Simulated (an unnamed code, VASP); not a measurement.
# Cross-check of CoPtO2 between VASP and the unnamed code

Wanted: the spread between two codes on one cell, functional and k mesh. The cell is taken from a series of runs on this material, whose earlier steps may have relaxed, scaled, displaced or heated it; both programs get it as it stands.

Method: plane waves, with VASP 6.6.1 beside it; PBE, in the unnamed code.

### Step 1. The starting structure

The structure is trigonal, space group R-3m (No. 166). The conventional cell has a = 2.853 Å, b = 2.853 Å, c = 17.923 Å, α = 90.00°, β = 90.00°, γ = 120.00°. Nearest to Co lie 6 O at 1.91 Å. Nearest to Pt lie 2 O at 2.01 Å. Nearest to O lie 3 Co at 1.91 Å and 1 Pt at 2.01 Å. Farther neighbours and most contacts between anions are not listed.

### Step 2. The unnamed code: relaxation of cell and atoms, PBE

Unnamed-code runs on norm-conserving files, of PseudoDojo where its log says so.

The relaxed volume is the usual yardstick between codes: in a stiff, nearly cubic crystal its relative difference is about their pressure difference at one cell divided by the bulk modulus.

File input.yaml:

```yaml
crystal:
  lattice:
    - [1.4265136375, 0.8235980326, 5.9743960499]
    - [-1.4265136375, 0.8235980326, 5.9743960499]
    - [0.0, -1.6471960652, 5.9743960499]
  atoms:
    - { symbol: Co, position: [0.5, 0.5, 0.5] }
    - { symbol: Pt, position: [0.0, 0.0, 0.0] }
    - { symbol: O, position: [0.8876522111, 0.8876522111, 0.8876522111] }
    - { symbol: O, position: [0.1123477889, 0.1123477889, 0.1123477889] }
kpoints:
  mp_grid: { grid: [12, 12, 12] }
hamiltonian:
  xc: pbe
  pseudopotentials: { kind: nc, accuracy: standard }
scf:
  occupations: { method: methfessel_paxton, width: 0.2 }
output:
  forces: true
  stress: true
  eigenvalues: true
relax:
  adjacent_minimum: "off"
  f_tol: 0.001
  max_steps: 60
  cell: { stress_tol: 0.01 }
```

Command:

```console
dft run input.yaml --threads 16 --pin off --max-ram 92160MiB --backend cuda --events-out ev --progress --plain --runs-dir out --max-vram 78GiB
```

Numbers of over 12 decimals in the logs are rounded to 6 here.

What it wrote:

```text
basis.fft_grid_basis auto: the FFT boxes are laid along the combinations [[1, 0, -1], [0, 1, -1], [0, 0, 1]] of the cell's own vectors, 2.853, 2.853 and 6.197 Å long. The dense box has 36×36×75 points. Along the cell's own vectors, as sized, it would have 75×75×75, 4.34 times as many. Of the 12 symmetry operations that the crystal satisfies within crystal.symmetry.tolerance (time reversal apart; of a slab, those that [...]
Engine: dft, aarch64-unknown-linux-gnu
Pseudopotentials: kind: nc
Pseudopotential: Co, nc, valence charge 17, recommended cutoff 1306.14654 eV (normal), Co.nc.paw (PseudoDojo's, or run here from an input of PseudoDojo's; its table is named by hamiltonian.pseudopotentials.accuracy)
Pseudopotential: Pt, nc, valence charge 18, recommended cutoff 1142.878222 eV (normal), Pt.nc.paw (PseudoDojo's, or run here from an input of PseudoDojo's; its table is named by hamiltonian.pseudopotentials.accuracy)
Pseudopotential: O, nc, valence charge 6, recommended cutoff 1142.878222 eV (normal), O.nc.paw (PseudoDojo's, or run here from an input of PseudoDojo's; its table is named by hamiltonian.pseudopotentials.accuracy)
Functional definition: PBE
  parameter kappa = 0.804
  parameter beta = 0.066725
  exchange = pbe_x(kappa = kappa, mu = beta*pi^2/3)
  correlation = pbe_c(beta = beta)
[...]
Crystal: 4 atoms, lattice volume = 42.115 Å³
Basis set: ecut = 1306.14654 eV, 4577 PW (Γ), FFT grids on a1−a3, a2−a3, a3, exchange–correlation on 72×72×150 points (8 copies of the dense FFT grid, shifted against one another)
Bands: 29, of which v1, the nominal top of the filled ones, is band 24 counted from 1 (23 counted from 0)
Symmetry: 12 space group operations
Space group: R-3m (ITA 166), of the structure as read, at distance tolerance 3.5e-5 Å
k-points: 189 of 1728
Non-local potential: Co, projectors of the file, l = 0: 2, l = 1: 2, l = 2: 2
Non-local potential: Pt, projectors of the file, l = 0: 2, l = 1: 2, l = 2: 2, l = 3: 2
Non-local potential: O, projectors of the file, l = 0: 2, l = 1: 2, l = 2: 1
Initial density: superposition of atomic densities (chi_scale 0.1, normalization cell, long waves kept (reshape's long-wave potential 0.26 eV rms))
Initial wavefunctions: pseudopotential atomic-orbital guess
[...]
Functional: x = pbe(κ = 0.804, μ = 0.219515), c = pbe(β = 0.066725)
SCF iter   1: F=—  HF=-8622.888927 eV  |F-HF|=—  |Δ(HF+E_count)|=         —  Δρ=3.93e-1  dr2=9.53e1  ethr=3.10e-3  ⟨swp⟩=5.5  Hψ=22044  notcnv=0
preconditioner: auto → Kerker (q_TF=auto, 2.779 Å⁻¹)  [metal: Δε(μ)=0.018 eV  Ē_g=10.844 eV  σ=0.200 eV  W_gap=0.08  n_scr=16 (ndim 8)  ℏωp=31.9 eV  f_vac=0.000  D(μ)=2.54/eV (n_scr^D=30)]
SCF iter   2: F=—  HF=-8627.966797 eV  |F-HF|=—  |Δ(HF+E_count)|=    5.08e0  S|Δr|=    0.00e0  Δρ=5.35e-1  dr2=1.50e2  ethr=3.10e-3  ⟨swp⟩=4.0  Hψ=14234  notcnv=0
[...]
SCF iter  13: F=-8616.836567 eV  HF=-8616.836567 eV  |F-HF|=1.90e-8  |Δ(HF+E_count)|=   4.10e-8  S|Δr|=    0.00e0  Δρ=1.08e-5  dr2=3.28e-8  ethr=2.13e-10  ⟨swp⟩=6.4  Hψ=30046  notcnv=0
SCF 1 converged in 13 iterations: F = -8616.836567 eV  dr2 = 3.28e-8
relax step   1: F+E_penalty+E_count = -8616.83656696 eV  Δ(F+E_penalty+E_count) = +0.000e0 eV  max|allowed force component| = 1.606e-3 eV/Å  Δτ_max = 0.0000 Å  P = -0.724 GPa  Ω = 42.115 Å³  (13 SCF iters, dr2 threshold 1.00e-7 eV, accepted)
[...]
relax step   2: F+E_penalty+E_count = -8616.83684880 eV  Δ(F+E_penalty+E_count) = -2.818e-4 eV  max|allowed force component| = 1.321e-2 eV/Å  Δτ_max = 0.0008 Å  P = -0.219 GPa  Ω = 42.022 Å³  energy of the carried Pulay correction = +2.185e-5 eV  (6 SCF iters, dr2 threshold 4.00e-7 eV, accepted)
[...]
relax step   3: F+E_penalty+E_count = -8616.83688760 eV  Δ(F+E_penalty+E_count) = -3.880e-5 eV  max|allowed force component| = 7.033e-3 eV/Å  Δτ_max = 0.0002 Å  P = -0.017 GPa  Ω = 41.988 Å³  energy of the carried Pulay correction = +2.976e-5 eV  (5 SCF iters, dr2 threshold 1.89e-7 eV, accepted)
[...]
relax step   4: F+E_penalty+E_count = -8616.83689016 eV  Δ(F+E_penalty+E_count) = -2.559e-6 eV  max|allowed force component| = 1.487e-3 eV/Å  Δτ_max = 0.0002 Å  P = +0.002 GPa  Ω = 41.986 Å³  energy of the carried Pulay correction = +3.032e-5 eV  (6 SCF iters, dr2 threshold 3.09e-9 eV, accepted)
[...]
relax step   5: F+E_penalty+E_count = -8616.83689010 eV  Δ(F+E_penalty+E_count) = +5.323e-8 eV  max|allowed force component| = 1.344e-5 eV/Å  Δτ_max = 0.0001 Å  P = +0.000 GPa  Ω = 41.986 Å³  energy of the carried Pulay correction = +3.018e-5 eV  (6 SCF iters, dr2 threshold 1.38e-10 eV, accepted)
[...]
relax step   6: F+E_penalty+E_count = -8616.83686097 eV  Δ(F+E_penalty+E_count) = +2.913e-5 eV  max|allowed force component| = 1.274e-5 eV/Å  Δτ_max = 0.0000 Å  P = -0.001 GPa  Ω = 41.986 Å³  stress off target by 1.19e-3 GPa  SCF on the basis re-selected at this cell (its energy is not comparable with the rows above)  (7 SCF iters)
basis re-selected at this cell: Δ(F+E_penalty+E_count) = +2.913e-5 eV, ΔP = -0.001 GPa vs the last step (what re-selecting the basis moved, of the pressure what is left beyond the Pulay correction that the steps carried, after the strain that the cell walked since its last selection, with what the two solves' SCF thresholds leave and, on support functions, any second-order correction that the steps lacked; it is no m [...]
SCF converged after 7 iterations
Stability not checked: this state was not tested for a lower state beside it, because cold or Methfessel-Paxton smearing, or corrected tetrahedra, fill the levels in a way that the test cannot read (fill_not_monotonic; see scf.lower_state_search)
Free energy (F): -8616.836861 eV
Harris-Foulkes:  -8616.836861 eV  (|F-HF|=1.82e-12)
Internal energy: -8616.835223 eV  (E = F + TS)
E sigma→0 (E₀):  -8616.836451 eV
Entropy (-TS):   -0.001638 eV (-0.410 meV/atom)
Fermi energy:    16.294365 eV
Step filling:    the computed levels leave a gap of 0.0131 eV = 0.1 smearing widths at the electron count; against every level under it full and every level over it empty, smearing changes F+E_penalty+E_count by -0.847 meV and its σ→0 estimate by -0.438 meV
--- Per-component energies (eV) ---
  E_band       = -485.408505
  E_kinetic    = 3460.695922
  E_local      = -6444.015110  (includes V_loc(G=0)·N_el)
  E_nonlocal   = -434.554467
  E_hartree    = 2110.282068
  E_xc         = -1635.706843
  E_vxc        = -1288.098992  (∫ρ·V_xc dr)
  E_ewald      = -5673.536794
  E_smearing   = -0.001638  (= −TS)
  E_closure    = -0.000000  (closes the sum)
  Σ components = -8616.836861   (vs F -8616.836861, Δ=0.00e0)
--- Forces (eV/Å), atoms counted from 1 ---
  atom   1  Co    -0.00000000     0.00000000    -0.00000000
  atom   2  Pt    -0.00000000     0.00000000     0.00000000
  atom   3  O      0.00000000    -0.00000000     0.00001274
  atom   4  O      0.00000000     0.00000000    -0.00001274
  max |Σ_I F_I| component: 1.69e-21 eV/Å
--- Stress (GPa, compression-positive) ---
       -0.001186       0.000000      -0.000000
        0.000000      -0.001186       0.000000
       -0.000000       0.000000      -0.000666
  P = ⅓ Tr σ = -0.0010 GPa (-0.010 kbar)
--- Band table (eV; the first three rows and the last of 189) ---
  k-point 0: bands = [... 20 lower, 14.4191, 14.6743, 14.6743, 14.8716, 18.0226, 18.0226, 18.9011, 21.7179, ... 1 higher]
  k-point 1: bands = [... 20 lower, 14.4285, 14.6953, 14.8320, 14.9086, 17.8671, 17.9582, 19.0143, 22.1253, ... 1 higher]
  k-point 2: bands = [... 20 lower, 14.4131, 14.7448, 15.0479, 15.1619, 17.5293, 17.7953, 19.2545, 23.1232, ... 1 higher]
  k-point 188: bands = [... 20 lower, 14.5291, 15.4765, 15.4765, 15.4853, 17.6065, 17.6065, 20.1075, 20.6913, ... 1 higher]
--- Relaxed structure (5 steps of the walk, 5 accepted, 1 SCFs on fresh bases) ---
  F+E_penalty+E_count = -8616.83686097 eV   max|allowed force component| = 1.274e-5 eV/Å   (the final SCF, on the basis selected at the relaxed cell)
  cell:  # Å, volume = 41.9864 Å³
    - [1.425085, 0.822773, 5.968115]
    - [-1.425085, 0.822773, 5.968115]
    - [0, -1.645546, 5.968115]
  atoms:
    - { symbol: Co, position: [0.500000, 0.500000, 0.500000] }
    - { symbol: Pt, position: [0, 0, 0] }
    - { symbol: O, position: [0.887665, 0.887665, 0.887665] }
    - { symbol: O, position: [0.112335, 0.112335, 0.112335] }
```

It took 13 s on 1 × NVIDIA GB200 (shared by up to 2 runs) with 16 threads of Arm Neoverse V2, shared host; peak memory 1.2 GiB.

The column dr2 measures how far the density is from self-consistency, as an energy; F and HF (Harris–Foulkes) agree once it is small.

### Step 3. VASP: relaxation of cell and atoms, PBE

The same cell, functional, mesh and smearing now go to VASP, with its own data sets.

Lines of VASP's logs that name or quote its potential files are left out.

File INCAR:

```
SYSTEM = CoPtO2
PREC = Accurate
ENCUT = 600
EDIFF = 1E-07
NELM = 120
ISMEAR = 1
SIGMA = 0.2
LREAL = .FALSE.
ALGO = Normal
GGA = PE
NBANDS = 21
LASPH = .TRUE.
LORBIT = 11
LWAVE = .FALSE.
LCHARG = .FALSE.
ISIF = 3
IBRION = 2
NSW = 80
EDIFFG = -0.005
GGA_COMPAT = .FALSE.
NELMIN = 4
KPAR = 2
```

File POSCAR:

```
CoPtO2
1.0
    1.4265140000      0.8235980000      5.9743960000
   -1.4265140000      0.8235980000      5.9743960000
    0.0000000000     -1.6471960000      5.9743960000
Co Pt O
1 1 2
Direct
    0.5000000000      0.5000000000      0.5000000000
    1.0000000000      1.0000000000      0.0000000000
    0.8876522134      0.8876522134      0.8876522134
    0.1123477866      0.1123477866      0.1123477866
```

File KPOINTS:

```
Automatic mesh
0
Gamma
12 12 12
0 0 0
```

The projector-augmented-wave data sets are Co, Pt and O (PBE family, release 64).

Command:

```console
mpirun -np 2 vasp_std
```

What it wrote:

```text
[banner, memory and clock lines left out]
running    2 mpi-ranks, on    1 nodes
 distrk:  each k-point on    1 cores,    2 groups
 distr:  one band on    1 cores,    1 groups

 POSCAR found type information on POSCAR CoPtO
 POSCAR found :  3 types and       4 ions
 LDA part: xc-table for (Slater+PW92), standard interpolation
 POSCAR, INCAR and KPOINTS ok, starting setup
 FFT: planning ... GRIDC
 FFT: planning ... GRID_SOFT
 FFT: planning ... GRID
 WAVECAR not read
 entering main loop
       N       E                     dE             d eps       ncg     rms          rms(c)
DAV:   1     0.277233429333E+03    0.27723E+03   -0.16814E+04  7970   0.181E+03
DAV:   2    -0.564415306494E+01   -0.28288E+03   -0.25873E+03  8659   0.407E+02
DAV:   3    -0.309043001874E+02   -0.25260E+02   -0.24167E+02  9250   0.134E+02
DAV:   4    -0.314429657876E+02   -0.53867E+00   -0.53747E+00  9024   0.199E+01
DAV:   5    -0.314546441297E+02   -0.11678E-01   -0.11677E-01  9752   0.300E+00    0.261E+01
DAV:   6    -0.334448575639E+02   -0.19902E+01   -0.39465E+01  9541   0.107E+02    0.356E+01
DAV:   7    -0.274800598768E+02    0.59648E+01   -0.22927E+01  9450   0.139E+02    0.169E+01
DAV:   8    -0.264241173270E+02    0.10559E+01   -0.62785E+00 10451   0.250E+01    0.566E+00
DAV:   9    -0.264373596914E+02   -0.13242E-01   -0.36209E-01  8738   0.590E+00    0.171E+00
DAV:  10    -0.264389577668E+02   -0.15981E-02   -0.14941E-02 10130   0.132E+00    0.657E-01
DAV:  11    -0.264386547870E+02    0.30298E-03   -0.42598E-03 11733   0.778E-01    0.350E-01
DAV:  12    -0.264382004291E+02    0.45436E-03   -0.62216E-04 11060   0.416E-01    0.129E-01
DAV:  13    -0.264381690007E+02    0.31428E-04   -0.20791E-04 10450   0.169E-01    0.374E-02
DAV:  14    -0.264381663766E+02    0.26241E-05   -0.85008E-06 10252   0.295E-02    0.164E-02
DAV:  15    -0.264381654587E+02    0.91793E-06   -0.21912E-06 11732   0.225E-02    0.373E-03
DAV:  16    -0.264381655782E+02   -0.11947E-06   -0.20345E-07  6966   0.480E-03    0.947E-04
DAV:  17    -0.264381656298E+02   -0.51622E-07   -0.39741E-08  4564   0.207E-03
   1 F= -.26438166E+02 E0= -.26437604E+02  d E =-.264382E+02
[...]
2 F= -.26438222E+02 E0= -.26437687E+02  d E =-.567322E-04
[...]
3 F= -.26438223E+02 E0= -.26437685E+02  d E =-.569588E-04
[...]
4 F= -.26438228E+02 E0= -.26437698E+02  d E =-.506420E-05
 trial-energy change:   -0.000005  1 .order   -0.000007   -0.000038    0.000024
 step:   0.5574(harm=  0.6047)  dis= 0.00039  next Energy=   -26.438233 (dE=-0.104E-04)
 bond charge predicted
       N       E                     dE             d eps       ncg     rms          rms(c)
DAV:   1    -0.264382488973E+02   -0.21183E-04   -0.15237E-03  7943   0.342E-01    0.325E-02
DAV:   2    -0.264382497078E+02   -0.81055E-06   -0.73554E-05 10495   0.197E-01    0.382E-02
DAV:   3    -0.264382366537E+02    0.13054E-04   -0.40531E-05 10626   0.169E-01    0.178E-02
DAV:   4    -0.264382331948E+02    0.34589E-05   -0.60800E-06 10633   0.374E-02    0.658E-03
DAV:   5    -0.264382328947E+02    0.30014E-06   -0.73531E-07 10874   0.147E-02    0.258E-03
DAV:   6    -0.264382329582E+02   -0.63534E-07   -0.24804E-07  5341   0.463E-03
   5 F= -.26438233E+02 E0= -.26437700E+02  d E =-.103696E-04
 curvature:  -0.42 expect dE=-0.726E-06 dE for cont linesearch -0.216E-07
 trial: gam= 0.00785 g(F)=  0.135E-05 g(S)=  0.402E-06 ort = 0.168E-05 (trialstep = 0.899E+00)
 search vector abs. value=  0.178E-05
 reached required accuracy - stopping structural energy minimisation
```

From OUTCAR (step 3):

```text
ion  position               nearest neighbor table
   1  0.500  0.500  0.500-   4 1.91   3 1.91   4 1.91   4 1.91   3 1.91   3 1.91
   2  0.000  0.000  0.000-   3 2.01   4 2.01
   3  0.888  0.888  0.888-   1 1.91   1 1.91   1 1.91   2 2.01
   4  0.112  0.112  0.112-   1 1.91   1 1.91   1 1.91   2 2.01

  LATTYP: Found a trigonal (rhomboedric) cell.
 ALAT       =     6.1973109832
 COS(alpha) =     0.8940318158

 Subroutine GETGRP returns: Found 12 space group operations
 (whereof 12 operations were pure point group operations)

The static configuration has the point symmetry D_3d.

 Found    189 irreducible k-points:

   k-points           NKPTS =    189   k-points in BZ     NKDIM =    189   number of bands    NBANDS=     21

   dimension x,y,z NGX =    50 NGY =   50 NGZ =   50
   dimension x,y,z NGXF=   100 NGYF=  100 NGZF=  100

   ENCUT  =  600.0 eV  44.10 Ry    6.64 a.u.  12.38 12.38 12.38*2*pi/ulx,y,z

   NELECT =      31.0000    total number of electrons

 k-points in reciprocal lattice and weights: Automatic mesh
   0.00000000  0.00000000  0.00000000       0.001
   0.08333333  0.00000000  0.00000000       0.003
   0.16666667  0.00000000 -0.00000000       0.003
   0.25000000  0.00000000 -0.00000000       0.003
   0.33333333 -0.00000000 -0.00000000       0.003
   0.41666667 -0.00000000 -0.00000000       0.003
   0.50000000  0.00000000 -0.00000000       0.002
   0.08333333  0.08333333  0.00000000       0.003
   0.16666667  0.08333333  0.00000000       0.007
[...]
-0.41666667  0.50000000  0.41666667       0.003
   0.50000000  0.50000000  0.50000000       0.001

 average (electrostatic) potential at core
       1 -80.8762       2 -65.9733       3 -68.7328       4 -68.7328

 E-fermi :   8.4155

 k-point     1 :       0.0000    0.0000    0.0000
  band No.  band energies     occupation
    ...
     12       6.4635      2.00000
     13       6.4635      2.00000
     14       6.7640      2.00000
     15       6.7640      2.00000
     16       6.8733      2.00000
     17      10.1503     -0.00000
     18      10.1503     -0.00000
     19      10.9929     -0.00000
     20      13.8771      0.00000
     21      17.1649      0.00000

 k-point     2 :       0.0833    0.0000    0.0000
  band No.  band energies     occupation
    ...
     12       6.3755      2.00000
     13       6.4933      2.00000
     14       6.7487      2.00000
     15       6.9071      2.00000
     16       6.9144      2.00000
     17       9.9925     -0.00000
     18      10.0875     -0.00000
     19      11.1080     -0.00000
     20      14.2835      0.00000
     21      17.3574      0.00000

 k-point     3 :       0.1667    0.0000   -0.0000
  band No.  band energies     occupation
    ...
     12       5.9968      2.00000
     13       6.4897      2.00000
     14       6.7758      2.00000
     15       7.0645      2.00000
     16       7.2239      2.00000
     17       9.6512     -0.00000
     18       9.9294     -0.00000
     19      11.3520     -0.00000
     20      15.2787      0.00000
     21      17.8967      0.00000

  Total        0.0014266      0.0014266     -0.0054130      0.0000000     -0.0000000      0.0000000
  in kB        0.0543215      0.0543215     -0.2061191      0.0000000     -0.0000000      0.0000000
  external PRESSURE =      -0.0324920 kB  Pullay stress =       0.0000000 kB

  energy-cutoff  :      600.00
  volume of cell :       42.08
      direct lattice vectors                 reciprocal lattice vectors
     1.425432462  0.822973574  5.977842435     0.350770740  0.202517641  0.055761479
    -1.425432462  0.822973574  5.977842435    -0.350770740  0.202517641  0.055761479
    -0.000000000 -1.645947148  5.977842435     0.000000000 -0.405035282  0.055761479

 POSITION                                       TOTAL-FORCE (eV/Angst)
 -----------------------------------------------------------------------------------
     -0.00000      0.00000      8.96676         0.000000     -0.000000      0.000000
      0.00000      0.00000      0.00000        -0.000000     -0.000000      0.000000
     -0.00000      0.00000     15.91965        -0.000000     -0.000000      0.003736
     -0.00000      0.00000      2.01388         0.000000      0.000000     -0.003736
 -----------------------------------------------------------------------------------
    total drift:                               -0.000000     -0.000000      0.000000

  FREE ENERGIE OF THE ION-ELECTRON SYSTEM (eV)
  ---------------------------------------------------
  free  energy   TOTEN  =       -26.4382329582 eV

  energy  without entropy=      -26.4366332102  energy(sigma->0) =      -26.43769971

 reached required accuracy - stopping structural energy minimisation

 total charge
# of ion       s       p       d       tot
------------------------------------------
    1        0.419   0.636   7.334   8.389
    2        0.635   0.542   7.996   9.173
    3        1.554   3.444   0.000   4.998
    4        1.554   3.444   0.000   4.998
--------------------------------------------------
tot          4.161   8.066  15.330  27.557

[... 3 further parts left out ...]
```

CONTCAR:

```
CoPtO2
   1.00000000000000
     1.4254324616180447    0.8229735740743114    5.9778424353140425
    -1.4254324616180447    0.8229735740743114    5.9778424353140425
    -0.0000000000000000   -1.6459471481486228    5.9778424353140425
  Co              Pt              O
     1     1     2
Direct
     0.5000000000000000    0.5000000000000000    0.5000000000000000
     0.0000000000000000    0.0000000000000000    0.0000000000000000
     0.8877030666405202    0.8877030666405202    0.8877030666405202
     0.1122969333594797    0.1122969333594797    0.1122969333594797
```

This run has no spin polarisation, so a moment on Co, if there is one, isn't seen. Its electron count is odd, so without a moment it is a metal by construction. Oxides and halides of Co are often magnetic insulators, and a metal at this level, without U or exact exchange, may be an artefact. The run keeps the 12 symmetry operations of its start, so it cannot find a distortion of lower symmetry.

### Step 4. Differences

Known differences besides the potentials themselves: the data sets hold 47 valence electrons in the unnamed code (on norm-conserving files, of PseudoDojo where its log says so) and 31 in VASP; the cutoff is 1306.15 eV in the unnamed code and 600 eV in VASP; the unnamed code adds a Pulay correction to the stress that steers its cell, VASP none. Total energies have different zeros and are not compared.

Both answers:

| quantity | unnamed code | VASP | difference |
| --- | --- | --- | --- |
| volume (Å³) | 41.99 | 42.08 | -0.21 % |
| edge a after relaxation, in the typed setting (Å) | 6.191 | 6.200 | -0.15 % |

### Step 5. Results

```
difference in volume (relaxation of cell and atoms, PBE) : -0.21 %
```

The difference in volume is -0.21 % (relaxation of cell and atoms, PBE), within the 1.2 % picked in this series as the mark of a large difference, as far as the stopping tolerances let one tell. The data sets hold unlike numbers of valence electrons (47 in the unnamed code and 31 in VASP), so part of the differences may come from the potentials. 2 further pairs of this series are not shown here. How closely two codes agree says nothing of how well the functional describes the real material.

[Lines on the potential files, build, host, timing and source positions are cut from VASP's logs without a mark.]

[Logs are printed without paths, hosts, clocks, repeated set-up lines and the standing remarks that a program may print on its own settings, such as how far it seeks lower states.]

[Hosts, paths, dates, database ids (printed as entryN), source tags and the programs' standing remarks are cut or masked in the printed files.]

[VASP runs that did not converge can be left out without a line of their own.]
